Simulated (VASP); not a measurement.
# Lattice of LaS across functionals and dispersion corrections

How close do the usual functionals, with and without dispersion, come to the cell of LaS? The levels: PBEsol, LDA, PBE, r2SCAN and PBEsol + D3(BJ). The start is a cell from a database of measured crystal structures.

Program: VASP 6.6.1. Level of theory: PBEsol; plane waves and PAW (La, S), in the first sound run; inputs show where later runs differ. Results are calculated unless marked as measured.

**What experiment says.**

For LaS, NaCl type (B1) (LaS powder), “Elastic constants and high-pressure structural transitions in lanthanum monochalcogenides from experiment and theory” (2007, arxiv:cond-mat/0701778) gives, by synchrotron x-ray diffraction: lattice constant a (cubic lattice constant at ambient pressure) 5.852 Å.

Most raw output is cut from this account.

### Step 1. Starting point

Before any relaxation, the start is as follows. The structure is cubic, space group Fm-3m (No. 225). The conventional cell has a = 5.854 Å, b = 5.854 Å, c = 5.854 Å, α = 90.00°, β = 90.00°, γ = 90.00°. La has 6 S at 2.93 Å nearest. S has 6 La at 2.93 Å nearest. Farther neighbours and most contacts between anions are not listed.

Coordinates:

```cif
data_structure
_symmetry_space_group_name_H-M 'P 1'
_symmetry_Int_Tables_number 1
_cell_length_a 4.1394
_cell_length_b 4.1394
_cell_length_c 4.1394
_cell_angle_alpha 60.000
_cell_angle_beta 60.000
_cell_angle_gamma 60.000
_cell_volume 50.15
loop_
_atom_site_label
_atom_site_type_symbol
_atom_site_fract_x
_atom_site_fract_y
_atom_site_fract_z
_atom_site_occupancy
La1 La 0.00000 0.00000 0.00000 1
S2 S 0.50000 0.50000 0.50000 1
```

### Step 2. Relaxation with PBEsol

Properties are meant for the cell that this level of theory prefers, so cell and atoms are relaxed first (ISIF = 3) until forces and stress are small; EDIFFG sets the threshold. PBEsol restores the gradient expansion of exchange and is tuned for the cells of solids.

Input file INCAR:

```
SYSTEM = LaS
PREC = Accurate
ENCUT = 520
EDIFF = 1E-06
NELM = 100
ISMEAR = -1
SIGMA = 0.05
LREAL = .FALSE.
ALGO = Normal
GGA = PS
NBANDS = 14
LASPH = .TRUE.
LORBIT = 11
LWAVE = .FALSE.
LCHARG = .FALSE.
KPAR = 2
IBRION = 2
NSW = 60
ISIF = 3
EDIFFG = -0.01
```

Input file POSCAR:

```
LaS
1.0
    0.0000000000      2.9270000000      2.9270000000
    2.9270000000      0.0000000000      2.9270000000
    2.9270000000      2.9270000000      0.0000000000
La S
1 1
Direct
    0.0000000000      0.0000000000      0.0000000000
    0.5000000000      0.5000000000      0.5000000000
```

Input file KPOINTS:

```
Automatic mesh
0
Gamma
7 7 7
0 0 0
```

Potentials, in the order of the species: La and S (PBE family, release 64).

Launch:

```bash
> mpirun -np 2 vasp_std
```

The job ended after 15 s (2 MPI ranks of Intel Xeon 6975P-C (Granite Rapids), shared host; peak memory 0.36 GiB).

This run has no spin polarisation. Its electron count is odd, so without a moment it is a metal by construction. The k-mesh is coarse for a metal. The PAW data sets were made with PBE, which is usual practice but a small mismatch for other functionals. The run keeps the 48 symmetry operations of its start, so it cannot find a distortion of lower symmetry.

Step by step:

```tsv
step	energy less that of the first step (eV)	largest force (eV/Å)	pressure (GPa)	volume (Å³)
1	0.0000	0.0000	-2.13	50.15
2	-0.0006	0.0000	2.25	47.77
3	-0.0084	0.0000	-0.01	48.92
```

```tsv
conventional cell, symmetrised	before	after	change
a (Å)	5.854	5.805	-0.8 %
b (Å)	5.854	5.805	-0.8 %
c (Å)	5.854	5.805	-0.8 %
volume (Å³/atom)	25.08	24.46	-2.5 %
```

The relaxed structure:

```
La S
1.0
     0.00000    2.90273    2.90273
     2.90273    0.00000    2.90273
     2.90273    2.90273    0.00000
La S
1 1
Direct
  0.00000 0.00000 0.00000
  0.50000 0.50000 0.50000
```

This step gave:

* electrons: 17
* bands: 14
* irreducible k-points: 20
* symmetry operations: 48
* free energy (TOTEN): -14.19 eV
* energy at zero smearing: -14.19 eV
* Fermi energy: 9.112 eV
* pressure: -0.01281 GPa
* metallic: yes
* SCF cycles over all ionic steps: 35

It ends with forces that vanish by symmetry and a pressure of -0.01 GPa. The volume lies -2.5 % from that of the database's start, which holds the thermal and zero-point expansion of its experiment. The conventional cell has a = 5.805 Å.

### Step 3. Relaxation with LDA

This step: LDA; plane waves and PAW (La, S) (VASP 6.6.1).

LDA, the lowest rung, knows the local density alone.

Changes to INCAR since step 2:

```diff
@@ -9,3 +9,3 @@
 ALGO = Normal
-GGA = PS
+GGA = CA
 NBANDS = 14
```

POSCAR is that of step 2.

KPOINTS is that of step 2.

Launch:

```bash
> mpirun -np 2 vasp_std
```

It took 9.6 s on 2 MPI ranks; peak memory 0.33 GiB.

The PAW data sets were made with PBE, though LDA sets exist; this is a small mismatch.

Relaxation path:

```tsv
step	energy less that of the first step (eV)	largest force (eV/Å)	pressure (GPa)	volume (Å³)
1	0.0000	0.0000	-3.60	50.15
2	0.0009	0.0000	4.30	46.17
3	-0.0240	0.0000	-0.03	48.12
```

```tsv
conventional cell, symmetrised	before	after	change
a (Å)	5.854	5.774	-1.4 %
b (Å)	5.854	5.774	-1.4 %
c (Å)	5.854	5.774	-1.4 %
volume (Å³/atom)	25.08	24.06	-4.1 %
```

Final coordinates:

```cif
data_structure
_symmetry_space_group_name_H-M 'P 1'
_symmetry_Int_Tables_number 1
_cell_length_a 4.0826
_cell_length_b 4.0826
_cell_length_c 4.0826
_cell_angle_alpha 60.000
_cell_angle_beta 60.000
_cell_angle_gamma 60.000
_cell_volume 48.12
loop_
_atom_site_label
_atom_site_type_symbol
_atom_site_fract_x
_atom_site_fract_y
_atom_site_fract_z
_atom_site_occupancy
La1 La 0.00000 0.00000 0.00000 1
S2 S 0.50000 0.50000 0.50000 1
```

Numbers from this step:

```yaml
free_energy_toten: -14.84 eV
energy_at_zero_smearing: -14.84 eV
fermi_energy: 9.139 eV
pressure: -0.02958 GPa
scf_cycles_over_all_ionic_steps: 30
```

It ends at 24.06 Å³/atom, -4.1 % from the start, with -0.03 GPa left. The conventional cell has a = 5.774 Å.

### Step 4. Relaxation with PBE

This step: PBE; plane waves and PAW (La, S) (VASP 6.6.1).

PBE, the usual starting point, adds the gradient of the density.

Changes to INCAR since step 3:

```diff
@@ -9,3 +9,3 @@
 ALGO = Normal
-GGA = CA
+GGA = PE
 NBANDS = 14
```

POSCAR is that of step 3.

KPOINTS is that of step 3.

Launch:

```bash
> mpirun -np 2 vasp_std
```

It took 13 s on 2 MPI ranks; peak memory 0.36 GiB.

Relaxation path:

```tsv
step	energy less that of the first step (eV)	largest force (eV/Å)	pressure (GPa)	volume (Å³)
1	0.0000	0.0000	1.10	50.15
2	-0.0006	0.0000	-0.90	51.42
3	-0.0023	0.0000	0.00	50.82
```

```tsv
conventional cell, symmetrised	before	after	change
a (Å)	5.854	5.880	+0.4 %
b (Å)	5.854	5.880	+0.4 %
c (Å)	5.854	5.880	+0.4 %
volume (Å³/atom)	25.08	25.41	+1.3 %
```

The relaxed structure:

```xyz
2
Lattice="0.0000 2.9400 2.9400 2.9400 0.0000 2.9400 2.9400 2.9400 0.0000" Properties=species:S:1:pos:R:3 pbc="T T T"
La    0.0000    0.0000    0.0000
S     2.9400    2.9400    2.9400
```

It ends at 25.41 Å³/atom, +1.3 % from the start, with 0.00 GPa left. The conventional cell has a = 5.880 Å.

### Step 5. Relaxation with r2SCAN

This step: r2SCAN; plane waves and PAW (La, S) (VASP 6.6.1).

r2SCAN adds the kinetic-energy density, costs more than a GGA and is run with LASPH.

Changes to INCAR since step 4:

```diff
@@ -9,5 +9,5 @@
 ALGO = Normal
-GGA = PE
+METAGGA = R2SCAN
+LASPH = .TRUE.
 NBANDS = 14
-LASPH = .TRUE.
 LORBIT = 11
```

POSCAR is that of step 4.

KPOINTS is that of step 4.

Launch:

```bash
> mpirun -np 2 vasp_std
```

Wall time 37 s (2 MPI ranks); peak memory 0.38 GiB.

Step by step:

```tsv
step	energy less that of the first step (eV)	largest force (eV/Å)	pressure (GPa)	volume (Å³)
1	0.0000	0.0000	1.37	50.15
2	-0.0003	0.0000	-1.22	51.72
3	-0.0033	0.0000	-0.02	50.95
```

```tsv
conventional cell, symmetrised	before	after	change
a (Å)	5.854	5.885	+0.5 %
b (Å)	5.854	5.885	+0.5 %
c (Å)	5.854	5.885	+0.5 %
volume (Å³/atom)	25.08	25.47	+1.6 %
```

Final coordinates:

```cif
data_structure
_symmetry_space_group_name_H-M 'P 1'
_symmetry_Int_Tables_number 1
_cell_length_a 4.1612
_cell_length_b 4.1612
_cell_length_c 4.1612
_cell_angle_alpha 60.000
_cell_angle_beta 60.000
_cell_angle_gamma 60.000
_cell_volume 50.95
loop_
_atom_site_label
_atom_site_type_symbol
_atom_site_fract_x
_atom_site_fract_y
_atom_site_fract_z
_atom_site_occupancy
La1 La 0.00000 0.00000 0.00000 1
S2 S 0.50000 0.50000 0.50000 1
```

It ends at 25.47 Å³/atom, +1.6 % from the start, with -0.02 GPa left. The conventional cell has a = 5.885 Å.

### Step 6. Relaxation with PBEsol + D3(BJ)

This step: PBEsol with D3(BJ); plane waves and PAW (La, S) (VASP 6.6.1).

A dispersion term adds the long-range attraction that semilocal functionals lack. D3 with Becke-Johnson damping keeps a finite attraction at short range.

Changes to INCAR since step 5:

```diff
@@ -9,5 +9,6 @@
 ALGO = Normal
-METAGGA = R2SCAN
+GGA = PS
+IVDW = 12
+NBANDS = 14
 LASPH = .TRUE.
-NBANDS = 14
 LORBIT = 11
```

POSCAR is that of step 5.

KPOINTS is that of step 5.

Launch:

```bash
> mpirun -np 2 vasp_std
```

Elapsed: 16 s, on 2 MPI ranks; peak memory 0.39 GiB.

It ends at 23.66 Å³/atom, -5.6 % from the start, with -0.06 GPa left. The conventional cell has a = 5.742 Å. Against plain PBEsol, the dispersion term moves a by -1.1 %.

### Step 7. The cells as a table

This step: relaxed cells at several levels; plane waves and PAW (VASP 6.6.1).

No new run; the numbers come from the runs before.

Lengths are those of the conventional cell; cost is the wall time of each run, as given at its step, times its ranks, without the set-up around it. Results by level, by row:

```tsv
level	volume (Å³/atom)	change from the start (%)	a (Å)	cost (core minutes)
PBEsol	24.46	-2.5	5.805	0.507
LDA	24.06	-4.1	5.774	0.32
PBE	25.41	1.3	5.88	0.427
r2SCAN	25.47	1.6	5.885	1.23
PBEsol + D3(BJ)	23.66	-5.6	5.742	0.547
```

### Step 8. What came out

```yaml
volume_pbesol: 24.46 Å³/atom
volume_lda: 24.06 Å³/atom
volume_pbe: 25.41 Å³/atom
volume_r2scan: 25.47 Å³/atom
volume_pbesol_d3_bj: 23.66 Å³/atom
```

For LaS the levels give volumes between 23.66 Å³/atom (PBEsol + D3(BJ)) and 25.47 Å³/atom (r2SCAN), a spread of 7.7 %, while the cost of the finished runs spans a factor of 3.9. Within 1 % of experiment on every length: PBEsol, PBE and r2SCAN. The nearest, PBE, is among the cheap ones. Thermal and zero-point expansion, often some tenths of a per cent in length, bear on this order: with the measured lengths lowered by an assumed 0.4 % the nearest becomes PBEsol. The costs hold the number of ionic steps as well as the price of the functional. Adding D3(BJ) to PBEsol changes the volume by -3.2 % (a by -1.1 %). Within 0.02 Å all end in space group Fm-3m; the runs can't lower the symmetry of the start. The k-sampling is coarse for a metal, so the Fermi level, pressures and the shape of the cell carry errors. Each is a single relaxation on the plane waves of the start cell, so larger changes of volume carry a basis-set error that was not tested here.

Computed beside measured:

```
              quantity  measured          PBEsol             LDA             PBE          r2SCAN  PBEsol + D3(BJ)
lattice constant a (Å)     5.852  5.805 (-0.8 %)  5.774 (-1.3 %)  5.880 (+0.5 %)  5.885 (+0.6 %)   5.742 (-1.9 %)
```

Measured values from arxiv:cond-mat/0701778 (2007).

**Verdict.** For the lattice constant a, of the levels listed nearest comes PBE (+0.5 %, good agreement) and farthest PBEsol + D3(BJ) (-1.9 %, a clear miss). The grades are ours: good and fair within 0.7 and 1.5 % for the lattice constant a. For lattice constants the calculation has a static lattice, without zero-point motion or thermal expansion.

[Lines on the potential files, build, host, timing and source positions are cut from VASP's logs without a mark.]

[Logs are printed without paths, hosts, clocks, repeated set-up lines and the standing remarks that a program may print on its own settings, such as how far it seeks lower states.]

[Hosts, paths, dates, database ids (printed as entryN), source tags and the programs' standing remarks are cut or masked in the printed files.]

[A measured line is paired with the nearest computed mode of its activity, which favours agreement.]

[In band tables of VASP the shares of atoms and orbitals are scaled to a sum of 1 inside the atoms' spheres.]
